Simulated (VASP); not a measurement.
# VASP on NiSb (Breithauptite): levels and jobs varied, part 2 of 3

Several runs on NiSb (Breithauptite), each with its own level, job or cell. Left out of this account: 1 further run (bands with PBE + U + SOC: it ended without a result to show). The start is a cell from a database of measured crystal structures.

VASP 6.6.1, plane waves and PAW; the level of theory is named at each step.

Still holding for the runs below: The k-mesh is coarse for a metal.

So far, pressure (GPa): step 2 (reference run, PBE) 3.48; step 3 (total energy, forces and stress (RPBE, atoms displaced)) 6.86.

The database entry behind the starting cell differs from later determinations by our own check (c about 0.3 % short), so it need not match the best structure at ambient conditions.

### Step 4. Total energy, forces and stress (PBEsol + D3 + U, through ASE)

This step: PBEsol with D3, DFT+U (Ni d 7 eV), spin-polarised from a ferromagnetic start; plane waves and PAW (Sb, Ni) (VASP 6.6.1).

A single point gives energy, forces and stress at these settings. PBEsol restores the gradient expansion of exchange and is tuned for the cells of solids. A dispersion term adds the long-range attraction that semilocal functionals lack. D3 makes the C6 coefficients depend on coordination; zero damping switches the term off at short range. A Hubbard U penalises fractional filling of the localised shell, which semilocal functionals favour.

File run.py:

```python
import numpy as np
from ase.calculators.vasp import Vasp
from ase.io import read
from ase.dft.bandgap import bandgap

atoms = read('NiSb.xyz')

calc = Vasp(
    xc='pbesol',
    pp='PBE',
    prec='Accurate',
    encut=400,
    ediff=1e-06,
    nelm=100,
    ismear=0,
    sigma=0.1,
    lreal=False,
    algo='Normal',
    ivdw=11,
    ispin=2,
    ldau=True,
    ldautype=2,
    ldaul=[-1, 2],
    ldauu=[0.0, 7.0],
    ldauj=[0.0, 0.0],
    ldauprint=1,
    lasph=True,
    lmaxmix=4,
    lorbit=11,
    lwave=False,
    lcharg=False,
    kpar=2,
    isif=2,
    pp_version='64',
    setups={'Sb': '', 'Ni': ''},
    kpts=(6, 6, 4),
    gamma=True,
    txt='vasp.out',
    magmom=[0.0, 0.0, 1.0, 1.0],
)
atoms.calc = calc

print("energy (eV):", round(atoms.get_potential_energy(), 6))
print("Fermi level (eV):", round(calc.get_fermi_level(), 4))
print("forces (eV/A):")
print(np.round(atoms.get_forces(), 4))
print("stress (GPa, Voigt, tension positive):", np.round(atoms.get_stress() * 160.21766, 3))
print("magnetic moment (muB):", round(atoms.get_magnetic_moment(), 3))
gap, p1, p2 = bandgap(calc, direct=False)
print("gap on the mesh (eV):", round(gap, 4))
```

File NiSb.xyz:

```xyz
4
Lattice="3.9280000000 0.0000000000 0.0000000000 -1.9640000000 3.4017477861 0.0000000000 0.0000000000 0.0000000000 5.1200000000" Properties=species:S:1:pos:R:3 pbc="T T T"
Sb     1.9640000002      1.1339159286      3.8400000000
Sb    -0.0000000002      2.2678318575      1.2800000000
Ni     0.0000000000      0.0000000000      2.5600000000
Ni     0.0000000000      0.0000000000      0.0000000000
```

The projector-augmented-wave data sets are Sb and Ni (PBE family, release 64).

Command:

```sh
> export ASE_VASP_COMMAND="mpirun -np 2 vasp_std"
> python run.py
```

The program printed:

```text
energy (eV): -15.934133
Fermi level (eV): 9.4432
forces (eV/A):
[[-0.  0.  0.]
 [ 0. -0.  0.]
 [-0. -0.  0.]
 [-0. -0.  0.]]
stress (GPa, Voigt, tension positive): [13.084 13.084 11.751 -0.     0.    -0.   ]
magnetic moment (muB): 0.038
gap on the mesh (eV): 0.0
```

Run time: 43 s. Hardware: 2 MPI ranks of Intel Xeon Platinum 8488C (Sapphire Rapids), shared host; peak memory 0.41 GiB.

The INCAR that ASE wrote:

```
ENCUT = 400.000000
SIGMA = 0.100000
EDIFF = 1.00e-06
ALGO = Normal
GGA = PS
PREC = Accurate
ISIF = 2
ISMEAR = 0
ISPIN = 2
KPAR = 2
LDAUPRINT = 1
LDAUTYPE = 2
LMAXMIX = 4
LORBIT = 11
NELM = 100
IVDW = 11
LDAUL = -1 2
MAGMOM = 2*0.0000 2*1.0000
LDAUU = 0.0 7.0
LDAUJ = 0.0 0.0
LASPH = .TRUE.
LCHARG = .FALSE.
LDAU = .TRUE.
LWAVE = .FALSE.
LREAL = .FALSE.
```

ASE turned this into the KPOINTS:

```
KPOINTS created by Atomic Simulation Environment
0
Gamma
6 6 4
0 0 0
```

vasp.out:

```text
[banner, memory and clock lines left out]
running    2 mpi-ranks, on    1 nodes
 distrk:  each k-point on    1 cores,    2 groups
 distr:  one band on    1 cores,    1 groups

 POSCAR found type information on POSCAR SbNi
 POSCAR found :  2 types and       4 ions
 [... a notice as in an earlier step ...]

 LDA part: xc-table for (Slater+PW92), standard interpolation
 POSCAR, INCAR and KPOINTS ok, starting setup
 FFT: planning ... GRIDC
 FFT: planning ... GRID_SOFT
 FFT: planning ... GRID
 WAVECAR not read
 entering main loop
       N       E                     dE             d eps       ncg     rms          rms(c)
DAV:   1     0.156830507579E+03    0.15683E+03   -0.10892E+04  1680   0.128E+03
DAV:   2    -0.598312167389E+01   -0.16281E+03   -0.15792E+03  1736   0.280E+02
DAV:   3    -0.146132777299E+02   -0.86302E+01   -0.84920E+01  1932   0.867E+01
DAV:   4    -0.147585175064E+02   -0.14524E+00   -0.14510E+00  1876   0.108E+01
DAV:   5    -0.147623028297E+02   -0.37853E-02   -0.37852E-02  1952   0.171E+00    0.105E+01
DAV:   6    -0.150398575407E+02   -0.27755E+00   -0.34333E+00  1920   0.322E+01    0.573E+00
DAV:   7    -0.147984771401E+02    0.24138E+00   -0.23309E+00  1876   0.324E+01    0.469E+00
DAV:   8    -0.147425248110E+02    0.55952E-01   -0.68808E-01  2144   0.110E+01    0.140E+00
DAV:   9    -0.147584189451E+02   -0.15894E-01   -0.86806E-02  2136   0.480E+00    0.532E-01
DAV:  10    -0.147612691125E+02   -0.28502E-02   -0.11205E-02  2468   0.126E+00    0.264E-01
DAV:  11    -0.147640029787E+02   -0.27339E-02   -0.37447E-03  2376   0.107E+00    0.137E-01
DAV:  12    -0.147645154868E+02   -0.51251E-03   -0.13460E-03  2172   0.419E-01    0.660E-02
DAV:  13    -0.147647200174E+02   -0.20453E-03   -0.29570E-04  2396   0.260E-01    0.442E-02
DAV:  14    -0.147647713558E+02   -0.51338E-04   -0.14231E-04  2272   0.151E-01    0.223E-02
DAV:  15    -0.147647890015E+02   -0.17646E-04   -0.44655E-05  2416   0.119E-01    0.508E-03
DAV:  16    -0.147647905671E+02   -0.15656E-05   -0.10910E-05  1620   0.324E-02    0.254E-03
DAV:  17    -0.147647910381E+02   -0.47098E-06   -0.51363E-07   924   0.122E-02
   1 F= -.15941329E+02 E0= -.15934133E+02  d E =-.143904E-01  mag=     0.0374
```

From OUTCAR (step 4):

```text
 Found     21 irreducible k-points:

   k-points           NKPTS =     21   k-points in BZ     NKDIM =     21   number of bands    NBANDS=     20

   NELECT =      30.0000    total number of electrons

atom =   3  type =  2  l = 2

 onsite density matrix

spin component  1

  0.8888 -0.0000 -0.0000 -0.0478  0.0000
 -0.0000  0.8766 -0.0000  0.0000 -0.0478
 -0.0000 -0.0000  0.9169  0.0000  0.0000
 -0.0478  0.0000  0.0000  0.8766 -0.0000
  0.0000 -0.0478  0.0000 -0.0000  0.8888

spin component  2

  0.8852 -0.0000 -0.0000 -0.0508  0.0000
 -0.0000  0.8734 -0.0000  0.0000 -0.0508
 -0.0000 -0.0000  0.9154  0.0000  0.0000
 -0.0508  0.0000  0.0000  0.8734 -0.0000
  0.0000 -0.0508  0.0000 -0.0000  0.8852

 occupancies and eigenvectors

  o =  0.8281  v =  0.0000  0.0000  0.0000  0.0000  0.0000 -0.6649  0.0000 -0.0000 -0.7469  0.0000      0.0000  0.0000  0.0000  0.0000  0.0000  0.0000  0.0000  0.0000  0.0000  0.0000
  o =  0.8281  v =  0.0000  0.0000  0.0000  0.0000  0.0000 -0.0000 -0.7469  0.0000 -0.0000 -0.6649      0.0000  0.0000  0.0000  0.0000  0.0000  0.0000  0.0000  0.0000  0.0000  0.0000
  o =  0.8346  v =  0.6609  0.0000  0.0000  0.7505 -0.0000  0.0000  0.0000  0.0000  0.0000  0.0000      0.0000  0.0000  0.0000  0.0000  0.0000  0.0000  0.0000  0.0000  0.0000  0.0000
  o =  0.8346  v =  0.0000 -0.7505  0.0000 -0.0000 -0.6609  0.0000  0.0000  0.0000  0.0000  0.0000      0.0000  0.0000  0.0000  0.0000  0.0000  0.0000  0.0000  0.0000  0.0000  0.0000
  o =  0.9154  v =  0.0000  0.0000  0.0000  0.0000  0.0000  0.0000  0.0000  1.0000 -0.0000 -0.0000      0.0000  0.0000  0.0000  0.0000  0.0000  0.0000  0.0000  0.0000  0.0000  0.0000
  o =  0.9169  v =  0.0000  0.0000  1.0000 -0.0000 -0.0000  0.0000  0.0000  0.0000  0.0000  0.0000      0.0000  0.0000  0.0000  0.0000  0.0000  0.0000  0.0000  0.0000  0.0000  0.0000
  o =  0.9305  v =  0.0000  0.0000  0.0000  0.0000  0.0000  0.7469  0.0000 -0.0000 -0.6649 -0.0000      0.0000  0.0000  0.0000  0.0000  0.0000  0.0000  0.0000  0.0000  0.0000  0.0000
  o =  0.9305  v =  0.0000  0.0000  0.0000  0.0000  0.0000  0.0000 -0.6649  0.0000 -0.0000  0.7469      0.0000  0.0000  0.0000  0.0000  0.0000  0.0000  0.0000  0.0000  0.0000  0.0000
  o =  0.9308  v = -0.7505  0.0000  0.0000  0.6609 -0.0000  0.0000  0.0000  0.0000  0.0000  0.0000      0.0000  0.0000  0.0000  0.0000  0.0000  0.0000  0.0000  0.0000  0.0000  0.0000
  o =  0.9308  v =  0.0000  0.6609 -0.0000 -0.0000 -0.7505  0.0000  0.0000  0.0000  0.0000  0.0000      0.0000  0.0000  0.0000  0.0000  0.0000  0.0000  0.0000  0.0000  0.0000  0.0000

atom =   4  type =  2  l = 2

 onsite density matrix

spin component  1

  0.8888 -0.0000 -0.0000  0.0478  0.0000
 -0.0000  0.8766  0.0000  0.0000  0.0478
 -0.0000  0.0000  0.9169 -0.0000  0.0000
  0.0478  0.0000 -0.0000  0.8766  0.0000
  0.0000  0.0478  0.0000  0.0000  0.8888

spin component  2

  0.8852  0.0000 -0.0000  0.0508  0.0000
  0.0000  0.8734  0.0000  0.0000  0.0508
 -0.0000  0.0000  0.9154  0.0000  0.0000
  0.0508  0.0000  0.0000  0.8734  0.0000
  0.0000  0.0508  0.0000  0.0000  0.8852

 occupancies and eigenvectors

  o =  0.8281  v =  0.0000  0.0000  0.0000  0.0000  0.0000  0.6649 -0.0000 -0.0000 -0.7469  0.0000      0.0000  0.0000  0.0000  0.0000  0.0000  0.0000  0.0000  0.0000  0.0000  0.0000
  o =  0.8281  v =  0.0000  0.0000  0.0000  0.0000  0.0000 -0.0000 -0.7469 -0.0000  0.0000  0.6649      0.0000  0.0000  0.0000  0.0000  0.0000  0.0000  0.0000  0.0000  0.0000  0.0000
  o =  0.8346  v =  0.6609  0.0000  0.0000 -0.7505 -0.0000  0.0000  0.0000  0.0000  0.0000  0.0000      0.0000  0.0000  0.0000  0.0000  0.0000  0.0000  0.0000  0.0000  0.0000  0.0000
  o =  0.8346  v =  0.0000  0.7505  0.0000  0.0000 -0.6609  0.0000  0.0000  0.0000  0.0000  0.0000      0.0000  0.0000  0.0000  0.0000  0.0000  0.0000  0.0000  0.0000  0.0000  0.0000
  o =  0.9154  v =  0.0000  0.0000  0.0000  0.0000  0.0000  0.0000 -0.0000  1.0000  0.0000 -0.0000      0.0000  0.0000  0.0000  0.0000  0.0000  0.0000  0.0000  0.0000  0.0000  0.0000
  o =  0.9169  v =  0.0000  0.0000 -1.0000 -0.0000  0.0000  0.0000  0.0000  0.0000  0.0000  0.0000      0.0000  0.0000  0.0000  0.0000  0.0000  0.0000  0.0000  0.0000  0.0000  0.0000
  o =  0.9305  v =  0.0000  0.0000  0.0000  0.0000  0.0000  0.7469  0.0000  0.0000  0.6649  0.0000      0.0000  0.0000  0.0000  0.0000  0.0000  0.0000  0.0000  0.0000  0.0000  0.0000
  o =  0.9305  v =  0.0000  0.0000  0.0000  0.0000  0.0000 -0.0000  0.6649  0.0000 -0.0000  0.7469      0.0000  0.0000  0.0000  0.0000  0.0000  0.0000  0.0000  0.0000  0.0000  0.0000
  o =  0.9308  v = -0.7505  0.0000  0.0000 -0.6609 -0.0000  0.0000  0.0000  0.0000  0.0000  0.0000      0.0000  0.0000  0.0000  0.0000  0.0000  0.0000  0.0000  0.0000  0.0000  0.0000
  o =  0.9308  v =  0.0000  0.6609  0.0000 -0.0000  0.7505  0.0000  0.0000  0.0000  0.0000  0.0000      0.0000  0.0000  0.0000  0.0000  0.0000  0.0000  0.0000  0.0000  0.0000  0.0000

 E-fermi :   9.4432

 spin component 1
 k-point     1 :       0.0000    0.0000    0.0000
  band No.  band energies     occupation
    ...
      9       6.4842      1.00000
     10       6.4842      1.00000
     11       7.4284      1.00000
     12       7.4284      1.00000
     13       8.6716      1.00000
     14      10.4933      0.00000
     15      10.4933      0.00000
     16      11.8491      0.00000
     17      11.8491      0.00000
     18      12.8999      0.00000
    ...

 k-point     2 :       0.1667    0.0000    0.0000
  band No.  band energies     occupation
    ...
     11       7.3730      1.00000
     12       7.4304      1.00000
     13       8.3672      1.00000
     14       8.5676      1.00000
     15       9.2888      0.98549
     16      10.9820      0.00000
     17      12.8123      0.00000
     18      12.9821      0.00000
     19      14.3301      0.00000
     20      15.5069      0.00000

 k-point     3 :       0.3333    0.0000    0.0000
  band No.  band energies     occupation
    ...
     11       6.7969      1.00000
     12       7.2889      1.00000
     13       7.4350      1.00000
     14       7.8440      1.00000
     15       8.1055      1.00000
     16       9.6766      0.00048
     17      11.2356      0.00000
     18      13.2527      0.00000
     19      13.3636      0.00000
     20      15.6955      0.00000

 k-point     4 :       0.5000    0.0000    0.0000
  band No.  band energies     occupation
    ...
     12       6.9332      1.00000
     13       7.0436      1.00000
     14       7.3236      1.00000
     15       7.4387      1.00000
     16       8.8481      1.00000
     17      10.4382      0.00000
     18      12.8832      0.00000
     19      13.4483      0.00000
     20      15.3011      0.00000

 Edisp (eV)   -1.17654

  Total      -5.58675    -5.58675    -5.01756     0.00000     0.00000    -0.00000
  in kB    -130.83569  -130.83569  -117.50577     0.00000     0.00000    -0.00000
  external pressure =     -126.39 kB  Pullay stress =        0.00 kB

 POSITION                                       TOTAL-FORCE (eV/Angst)
 -----------------------------------------------------------------------------------
      1.96400      1.13392      3.84000        -0.000000      0.000000      0.000000
     -0.00000      2.26783      1.28000         0.000000     -0.000000      0.000000
      0.00000      0.00000      2.56000        -0.000000     -0.000000      0.000000
      0.00000      0.00000      0.00000        -0.000000     -0.000000      0.000000
 -----------------------------------------------------------------------------------
    total drift:                               -0.000000      0.000000      0.000000

  FREE ENERGIE OF THE ION-ELECTRON SYSTEM (eV)
  ---------------------------------------------------
  free  energy   TOTEN  =       -15.9413286529 eV

  energy  without entropy=      -15.9269382426  energy(sigma->0) =      -15.93413345

 total charge
# of ion       s       p       d       tot
------------------------------------------
    1        1.140   1.189   0.065   2.394
    2        1.140   1.189   0.065   2.394
    3        0.415   0.436   8.842   9.693
    4        0.415   0.436   8.842   9.693
--------------------------------------------------
tot          3.110   3.250  17.812  24.172

 magnetization (x)
# of ion       s       p       d       tot
------------------------------------------
    1        0.002   0.000   0.000   0.002
    2        0.002   0.000   0.000   0.002
    3        0.001   0.000   0.015   0.016
    4        0.001   0.000   0.015   0.016
--------------------------------------------------
tot          0.004   0.001   0.030   0.036

[... 6 parts as in an earlier step ...]

[... 11 further parts left out ...]
```

A U on the itinerant d states of such a compound is hard to justify; it moves the bands at the Fermi level. At this level the cell is under a tension of 12.6 GPa, so at these settings it is away from equilibrium.

This step gave:

| Quantity | Value |
| --- | --- |
| SCF cycles | 17 |
| irreducible k-points | 21 |
| symmetry operations | 24 |
| free energy (TOTEN) | -15.94 eV |
| energy at zero smearing | -15.93 eV |
| Fermi energy | 9.443 eV |
| pressure | -12.64 GPa |
| moment of the cell, from the last line of the log | 0.0374 μB |

The pressure is -12.64 GPa and the largest force 0.000 eV/Å, so the cell is not at a minimum at these settings.

(Continued in part 3 of 3.)

[Lines on the potential files, build, host, timing and source positions are cut from VASP's logs without a mark.]

[Logs are printed without paths, hosts, clocks, repeated set-up lines and the standing remarks that a program may print on its own settings, such as how far it seeks lower states.]

[Hosts, paths, dates, database ids (printed as entryN), source tags and the programs' standing remarks are cut or masked in the printed files.]

[A measured line is paired with the nearest computed mode of its activity, which favours agreement.]

[In band tables of VASP the shares of atoms and orbitals are scaled to a sum of 1 inside the atoms' spheres.]
